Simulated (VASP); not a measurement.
Energy against volume of BaZrO3 (cubic perovskite). Calculation: revTPSS meta-GGA, VASP's PBE PAW potentials (set 64) (plane waves; VASP).

| V (Å³/atom) | E (eV/atom) |
|---|---|
| 14.109 | -2.63483 |
| 14.560 | -2.65806 |
| 15.010 | -2.66555 |
| 15.460 | -2.65970 |
| 15.911 | -2.64247 |

Task: Fit a third-order Birch-Murnaghan equation of state.

Result: 
| Quantity | Value |
|---|---|
| volume per atom | 15.03 Å³/atom |
| bulk modulus | 157 GPa |
| pressure derivative of the bulk modulus | 4.43 |
| lattice constant a | 4.220 Å |

Measured: bulk modulus 189 GPa (computed value off by -16.7 %), as given by M. Sepliarsky et al., Physical Review B (2023), arXiv:2212.03924; a 4.191 Å (computed value off by +0.7 %), as given by Evaestov et al., (2010), arXiv:1010.1170. The calculation is for a static lattice, while the measured bulk modulus, a hold thermal and zero-point effects, which are part of the difference.

The compound is BaZrO3 in the cubic perovskite structure. It was relaxed first.
